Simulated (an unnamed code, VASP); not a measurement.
# Cross-check of Zn2CdPbSe4 between VASP and the unnamed code

Wanted: the spread between two codes on one cell, functional and k mesh. The cell is invented: As first built, before any earlier steps moved the atoms: it takes the ZnCdSe2 structure with some of its atoms replaced by other elements, volume scaled by an estimate. It may not be a known or stable phase. The cell comes out of the VASP series on this material, whose earlier steps may have relaxed, scaled or displaced it; both programs get it as it stands.

Main program and level: unnamed code; plane waves, with VASP 6.6.1 beside it; relaxation of cell and atoms at PBE.

## 1. Starting point

It takes space group P-4m2 (No. 115, tetragonal). Conventional cell: a = 4.255 Å, b = 4.255 Å, c = 12.689 Å, α = 90.00°, β = 90.00°, γ = 90.00°. Pb has 4 Se at 2.96 Å nearest. Nearest to Cd lie 4 Se at 2.67 Å. Se has 2 Zn at 2.52 Å and 2 Pb at 2.96 Å nearest. Nearest to Se lie 2 Zn at 2.51 Å and 2 Cd at 2.67 Å. Nearest to Zn lie 4 Se at 2.51 to 2.52 Å. As first built, before any earlier steps moved the atoms: sites of the ZnCdSe2 structure (space group 115) filled with other elements, volume scaled by an estimate. Farther neighbours and most contacts between anions are not listed.

## 2. The unnamed code: relaxation of cell and atoms, PBE

The unnamed code runs on its default PAW (the set named soft_2) files.

The relaxed volume is the usual yardstick between codes: its relative difference is about their pressure difference at one cell divided by the bulk modulus.

Contents of input.yaml:

```yaml
crystal:
  lattice:
    - [4.2551733556, 0.0, 0.0]
    - [0.0, 4.2551733556, 0.0]
    - [0.0, 0.0, 12.688721609]
  atoms:
    - { symbol: Pb, position: [0.0, 0.0, 0.0] }
    - { symbol: Cd, position: [0.0, 0.0, 0.5] }
    - { symbol: Se, position: [0.0, 0.5, 0.8382985083] }
    - { symbol: Se, position: [0.0, 0.5, 0.3726033265] }
    - { symbol: Se, position: [0.5, 0.0, 0.6273966735] }
    - { symbol: Se, position: [0.5, 0.0, 0.1617014917] }
    - { symbol: Zn, position: [0.5, 0.5, 0.7326001105] }
    - { symbol: Zn, position: [0.5, 0.5, 0.2673998895] }
hamiltonian:
  xc: pbe
  pseudopotentials: { kind: paw }
kpoints:
  mp_grid: { grid: [5, 5, 2] }
scf:
  occupations: { method: fermi_dirac, width: 0.05 }
relax:
  f_tol: 0.01
  max_steps: 60
  cell: { stress_tol: 0.05 }
output:
  forces: true
  stress: true
  write_density: true
  write_potential: true
  elf: true
  volumetric_format: npy
```

Run with:

```console
$ dft run input.yaml --threads 4 --pin off --max-ram 9216MiB --backend cpu --events-out ev --progress --plain --runs-dir out
```

Numbers of over 12 decimals in the logs are rounded to 6 here.

Log:

```text
Engine: dft, aarch64-unknown-linux-gnu
Pseudopotentials: kind: paw
Pseudopotential: Pb, paw, valence charge 14, recommended cutoff 420 eV (normal), Pb.paw
Pseudopotential: Cd, paw, valence charge 20, recommended cutoff 420 eV (normal), Cd.paw
Pseudopotential: Se, paw, valence charge 16, recommended cutoff 420 eV (normal), Se.paw
Pseudopotential: Zn, paw, valence charge 12, recommended cutoff 420 eV (normal), Zn.paw
Functional definition: PBE
  parameter kappa = 0.804
  parameter beta = 0.066725
  exchange = pbe_x(kappa = kappa, mu = beta*pi^2/3)
  correlation = pbe_c(beta = beta)
Crystal: 8 atoms, lattice volume = 229.748 Å³
Basis set: ecut = 420 eV, 4483 PW (Γ), exchange–correlation on 60×60×180 points (8 copies of the dense FFT grid, shifted against one another)
Bands: 74, of which v1, the nominal top of the filled ones, is band 61 counted from 1 (60 counted from 0)
Symmetry: 8 space group operations
Space group: P-4m2 (ITA 115), of the structure as read, at distance tolerance 6.1e-5 Å
k-points: 12 of 50
Non-local potential: Pb, projectors of the file, l = 0: 2, l = 1: 2, l = 2: 2, l = 3: 2
Non-local potential: Cd, projectors of the file, l = 0: 3, l = 1: 2, l = 2: 2, l = 3: 1
Non-local potential: Se, projectors of the file, l = 0: 2, l = 1: 2, l = 2: 3, l = 3: 1
Non-local potential: Zn, projectors of the file, l = 0: 2, l = 1: 2, l = 2: 3, l = 3: 1
PAW form: soft (Blöchl's): semilocal exchange-correlation on the pseudo side does not see the compensation charge
PAW one-centre angular grid: Pb, 590 points (default); XC on 64 Gauss nodes
PAW one-centre angular grid: Cd, 590 points (default); XC on 64 Gauss nodes
PAW one-centre angular grid: Se, 590 points (default); XC on 64 Gauss nodes
PAW one-centre angular grid: Zn, 590 points (default); XC on 64 Gauss nodes
Initial density: superposition of atomic densities (neutral atoms: chi_scale 0, normalization atom), corrected by the library's trained network
Initial wavefunctions: pseudopotential atomic-orbital guess
Functional: x = pbe(κ = 0.804, μ = 0.219515), c = pbe(β = 0.066725)
SCF iter   1: F=—  HF=-48679.715739 eV  |F-HF|=—  |Δ(HF+E_count)|=         —  Δρ=1.85e-3  dr2=7.19e-2  ethr=1.77e-3  ⟨swp⟩=6.6  Hψ=3303  notcnv=0  defer=6
preconditioner: auto → Resta (q_TF=auto, 2.455 Å⁻¹)  ε∞=4.1  [insulator: Δε(μ)=1.009 eV  Ē_g=11.957 eV  σ=0.050 eV  W_gap=1.00  n_scr=56 (ndim 8)  ℏωp=21.1 eV  f_vac=0.169  D(μ)=0.00/eV (n_scr^D=0)  ε∞_Penn≈4.1]
SCF iter   2: F=—  HF=-48679.706887 eV  |F-HF|=—  |Δ(HF+E_count)|=   8.85e-3  Δρ=8.55e-4  dr2=4.33e-3  ethr=5.89e-5  ⟨swp⟩=1.4  Hψ=1047  notcnv=0  defer=57
SCF iter   3: F=—  HF=-48679.706484 eV  |F-HF|=—  |Δ(HF+E_count)|=   4.03e-4  Δρ=3.86e-4  dr2=6.69e-4  ethr=3.55e-6  ⟨swp⟩=2.0  Hψ=1120  notcnv=0  defer=57
SCF iter   4: F=—  HF=-48679.706578 eV  |F-HF|=—  |Δ(HF+E_count)|=   9.36e-5  Δρ=1.80e-4  dr2=8.49e-5  ethr=5.48e-7  ⟨swp⟩=2.0  Hψ=1188  notcnv=0  defer=57
SCF iter   5: F=—  HF=-48679.706532 eV  |F-HF|=—  |Δ(HF+E_count)|=   4.59e-5  Δρ=1.23e-4  dr2=3.09e-5  ethr=6.96e-8  ⟨swp⟩=2.0  Hψ=1500  notcnv=0  defer=57
SCF iter   6: F=—  HF=-48679.706532 eV  |F-HF|=—  |Δ(HF+E_count)|=   2.13e-8  Δρ=3.38e-5  dr2=4.57e-6  ethr=2.53e-8  ⟨swp⟩=2.0  Hψ=1098  notcnv=0  defer=57
SCF iter   7: F=—  HF=-48679.706537 eV  |F-HF|=—  |Δ(HF+E_count)|=   4.37e-6  Δρ=1.36e-5  dr2=7.43e-7  ethr=3.75e-9  ⟨swp⟩=2.0  Hψ=1501  notcnv=0  defer=57
SCF iter   8: F=-48679.706538 eV  HF=-48679.706538 eV  |F-HF|=1.68e-7  |Δ(HF+E_count)|=   1.35e-6  Δρ=4.81e-6  dr2=8.16e-8  ethr=8.20e-11  ⟨swp⟩=6.1  Hψ=5769  notcnv=0
SCF 1 converged in 8 iterations: F = -48679.706538 eV  dr2 = 8.16e-8
  greatest PAW one-centre occupation: 1.000 electrons in one spin orbital (limit 2), on the Cd atom at site 1 (counted from 0), in its partial waves of l = 0
relax step   1: F+E_penalty+E_count = -48679.70653802 eV  Δ(F+E_penalty+E_count) = +0.000e0 eV  max|allowed force component| = 1.589e-2 eV/Å  Δτ_max = 0.0000 Å  P = +0.090 GPa  Ω = 229.748 Å³  (8 SCF iters, dr2 threshold 1.00e-7 eV, accepted)
[...]
relax step   2: F+E_penalty+E_count = -48679.70652268 eV  Δ(F+E_penalty+E_count) = +1.534e-5 eV  max|allowed force component| = 2.095e-2 eV/Å  Δτ_max = 0.0072 Å  P = -0.023 GPa  Ω = 230.304 Å³  energy of the carried Pulay correction = -1.175e-4 eV  (7 SCF iters, dr2 threshold 2.17e-8 eV, accepted)
[...]
relax step   3: F+E_penalty+E_count = -48679.70666050 eV  Δ(F+E_penalty+E_count) = -1.378e-4 eV  max|allowed force component| = 4.041e-4 eV/Å  Δτ_max = 0.0042 Å  P = -0.002 GPa  Ω = 230.223 Å³  energy of the carried Pulay correction = -1.003e-4 eV  (6 SCF iters, dr2 threshold 2.74e-8 eV, accepted)
[...]
relax step   4: F+E_penalty+E_count = -48679.70673118 eV  Δ(F+E_penalty+E_count) = -7.068e-5 eV  max|allowed force component| = 4.156e-4 eV/Å  Δτ_max = 0.0000 Å  P = -0.002 GPa  Ω = 230.223 Å³  stress off target by 9.81e-3 GPa  SCF on the basis re-selected at this cell (its energy is not comparable with the rows above)  (6 SCF iters)
basis re-selected at this cell: Δ(F+E_penalty+E_count) = -7.068e-5 eV, ΔP = -0.000 GPa vs the last step (what re-selecting the basis moved, of the pressure what is left beyond the Pulay correction that the steps carried, after the strain that the cell walked since its last selection, with what the two solves' SCF thresholds leave and, on support functions, any second-order correction that the steps lacked; it is no m [...]
SCF converged after 6 iterations
Free energy (F): -48679.706731 eV
Harris-Foulkes:  -48679.706731 eV  (|F-HF|=2.91e-11)
Internal energy: -48679.706726 eV  (E = F + TS)
E sigma→0 (E₀):  -48679.706728 eV
Entropy (-TS):   -0.000006 eV (-0.001 meV/atom)
Fermi energy:    6.882605 eV
--- Per-component energies (eV) ---
  E_band       = -2229.013328
  E_kinetic    = 1526.098367
  E_local      = -20901.288688  (includes V_loc(G=0)·N_el)
  E_nonlocal   = -770.222621
  E_hartree    = 9778.558456
  E_xc         = -1086.980715
  E_vxc        = -848.008032  (∫ρ·V_xc dr)
  E_paw        = -25789.709802  (= ΣΔE_a)
  E_vpaw       = -792.705971  (= ΣTr[D̂ρ^β])
  E_aug_tail   = -0.003016  (compensation charges beyond the density's cutoff)
  E_ewald      = -11436.158707
  E_smearing   = -0.000006  (= −TS)
  E_closure    = 0.000000  (closes the sum)
  Σ components = -48679.706731   (vs F -48679.706731, Δ=0.00e0)
--- Forces (eV/Å), atoms counted from 1 ---
  atom   1  Pb     0.00000000    -0.00000000    -0.00000000
  atom   2  Cd    -0.00000000     0.00000000     0.00000000
  atom   3  Se    -0.00000000     0.00000000     0.00027743
  atom   4  Se     0.00000000    -0.00000000     0.00002960
  atom   5  Se     0.00000000    -0.00000000    -0.00002960
  atom   6  Se    -0.00000000     0.00000000    -0.00027743
  atom   7  Zn    -0.00000000     0.00000000    -0.00041560
  atom   8  Zn    -0.00000000     0.00000000     0.00041560
  max |Σ_I F_I| component: 5.89e-16 eV/Å
--- Stress (GPa, compression-positive) ---
        0.001481       0.000000       0.000000
        0.000000       0.001481      -0.000000
        0.000000      -0.000000      -0.009808
  P = ⅓ Tr σ = -0.0023 GPa (-0.023 kbar)
--- Band table (eV; the first three rows and the last of 12) ---
  k-point 0: bands = [... 57 lower, 5.1547, 5.4056, 5.8687, 5.8687, 8.0577, 8.3389, 9.1330, 9.4702, ... 9 higher]
  k-point 1: bands = [... 57 lower, 5.4424, 5.6591, 5.6591, 6.3164, 7.3329, 8.7983, 8.9490, 9.3775, ... 9 higher]
  k-point 2: bands = [... 57 lower, 5.1989, 5.2293, 5.7747, 6.2801, 8.3030, 8.6479, 8.7791, 9.6247, ... 9 higher]
  k-point 11: bands = [... 57 lower, 4.2469, 4.3101, 4.4249, 6.0225, 8.0338, 8.0798, 9.8437, 9.8562, ... 9 higher]
--- Relaxed structure (3 steps of the walk, 3 accepted, 1 SCFs on fresh bases) ---
  F+E_penalty+E_count = -48679.70673118 eV   max|allowed force component| = 4.156e-4 eV/Å   (the final SCF, on the basis selected at the relaxed cell)
  cell:  # Å, volume = 230.2226 Å³
    - [4.259241, 0.0, 0]
    - [0.0, 4.259241, 0.0]
    - [0, 0.0, 12.690639]
  atoms:
    - { symbol: Pb, position: [0, 0.0, 0] }
    - { symbol: Cd, position: [0, 0.0, 0.5] }
    - { symbol: Se, position: [0, 0.5, 0.838061] }
    - { symbol: Se, position: [0, 0.5, 0.372844] }
    - { symbol: Se, position: [0.5, 0.0, 0.627156] }
    - { symbol: Se, position: [0.5, 0.0, 0.161939] }
    - { symbol: Zn, position: [0.5, 0.5, 0.732465] }
    - { symbol: Zn, position: [0.5, 0.5, 0.267535] }
```

Wall time 39 s (4 threads of Arm Neoverse N1, shared host); peak memory 0.81 GiB.

## 3. VASP: relaxation of cell and atoms, PBE

The same cell, functional, mesh and smearing now go to VASP, with its own data sets and cutoff.

Lines of VASP's logs that name or quote its potential files are left out.

Contents of INCAR:

```
SYSTEM = Zn2CdPbSe4
PREC = Accurate
ENCUT = 400
EDIFF = 1E-06
NELM = 100
ISMEAR = -1
SIGMA = 0.05
LREAL = .FALSE.
ALGO = Normal
GGA = PE
LORBIT = 11
LWAVE = .FALSE.
LCHARG = .FALSE.
KPAR = 4
IBRION = 2
NSW = 60
ISIF = 3
EDIFFG = -0.01
```

Contents of POSCAR:

```
Zn2CdPbSe4
1.0
    4.2551733556      0.0000000000      0.0000000000
    0.0000000000      4.2551733556      0.0000000000
    0.0000000000      0.0000000000     12.6887216090
Pb Cd Se Zn
1 1 4 2
Direct
    0.0000000000      0.0000000000      0.0000000000
    0.0000000000      0.0000000000      0.5000000000
    0.0000000000      0.5000000000      0.8382985083
    0.0000000000      0.5000000000      0.3726033265
    0.5000000000      0.0000000000      0.6273966735
    0.5000000000      0.0000000000      0.1617014917
    0.5000000000      0.5000000000      0.7326001105
    0.5000000000      0.5000000000      0.2673998895
```

Contents of KPOINTS:

```
Automatic mesh
0
Gamma
5 5 2
0 0 0
```

The projector-augmented-wave data sets are Pb_d, Cd, Se and Zn (PBE family, release 64).

Run with:

```console
$ mpirun -np 4 vasp_std
```

Log:

```text
[banner, memory and clock lines left out]
running    4 mpi-ranks, on    1 nodes
 distrk:  each k-point on    1 cores,    4 groups
 distr:  one band on    1 cores,    1 groups

 POSCAR found type information on POSCAR PbCdSeZn
 POSCAR found :  4 types and       8 ions
 LDA part: xc-table for (Slater+PW92), standard interpolation
 POSCAR, INCAR and KPOINTS ok, starting setup
 FFT: planning ... GRIDC
 FFT: planning ... GRID_SOFT
 FFT: planning ... GRID
 WAVECAR not read
 entering main loop
       N       E                     dE             d eps       ncg     rms          rms(c)
DAV:   1     0.579812604557E+03    0.57981E+03   -0.28715E+04  1056   0.142E+03
DAV:   2     0.445096900357E+02   -0.53530E+03   -0.52216E+03  1080   0.381E+02
DAV:   3    -0.232669662602E+02   -0.67777E+02   -0.66247E+02  1280   0.143E+02
DAV:   4    -0.263938091746E+02   -0.31268E+01   -0.31105E+01  1176   0.313E+01
DAV:   5    -0.264973095653E+02   -0.10350E+00   -0.10339E+00  1384   0.617E+00    0.885E+00
DAV:   6    -0.249959710919E+02    0.15013E+01   -0.32944E+00  1612   0.247E+01    0.667E+00
DAV:   7    -0.249751284233E+02    0.20843E-01   -0.19906E+00  1160   0.624E+00    0.282E+00
DAV:   8    -0.249687679813E+02    0.63604E-02   -0.16812E-01  1184   0.336E+00    0.603E-01
DAV:   9    -0.249695684515E+02   -0.80047E-03   -0.17108E-02  1228   0.127E+00    0.217E-01
DAV:  10    -0.249705664989E+02   -0.99805E-03   -0.25669E-03  1204   0.301E-01    0.105E-01
DAV:  11    -0.249711438637E+02   -0.57736E-03   -0.57419E-04  1172   0.168E-01    0.384E-02
DAV:  12    -0.249712731877E+02   -0.12932E-03   -0.22463E-04  1236   0.136E-01    0.115E-02
DAV:  13    -0.249712804603E+02   -0.72726E-05   -0.30033E-05  1264   0.478E-02    0.590E-03
DAV:  14    -0.249712871885E+02   -0.67282E-05   -0.15130E-05  1160   0.154E-02    0.282E-03
DAV:  15    -0.249712872367E+02   -0.48235E-07   -0.17620E-06   936   0.121E-02
   1 F= -.24971287E+02 E0= -.24971284E+02  d E =-.249713E+02
 curvature:   0.00 expect dE= 0.000E+00 dE for cont linesearch  0.000E+00
 trial: gam= 0.00000 g(F)=  0.684E-05 g(S)=  0.513E-04 ort = 0.000E+00 (trialstep = 0.100E+01)
 search vector abs. value=  0.581E-04
 reached required accuracy - stopping structural energy minimisation
```

[end of part 1 of 2]

[Lines on the potential files, build, host, timing and source positions are cut from VASP's logs without a mark.]

[Logs are printed without paths, hosts, clocks, repeated set-up lines and the standing remarks that a program may print on its own settings, such as how far it seeks lower states.]

[Hosts, paths, dates, database ids (printed as entryN), source tags and the programs' standing remarks are cut or masked in the printed files.]
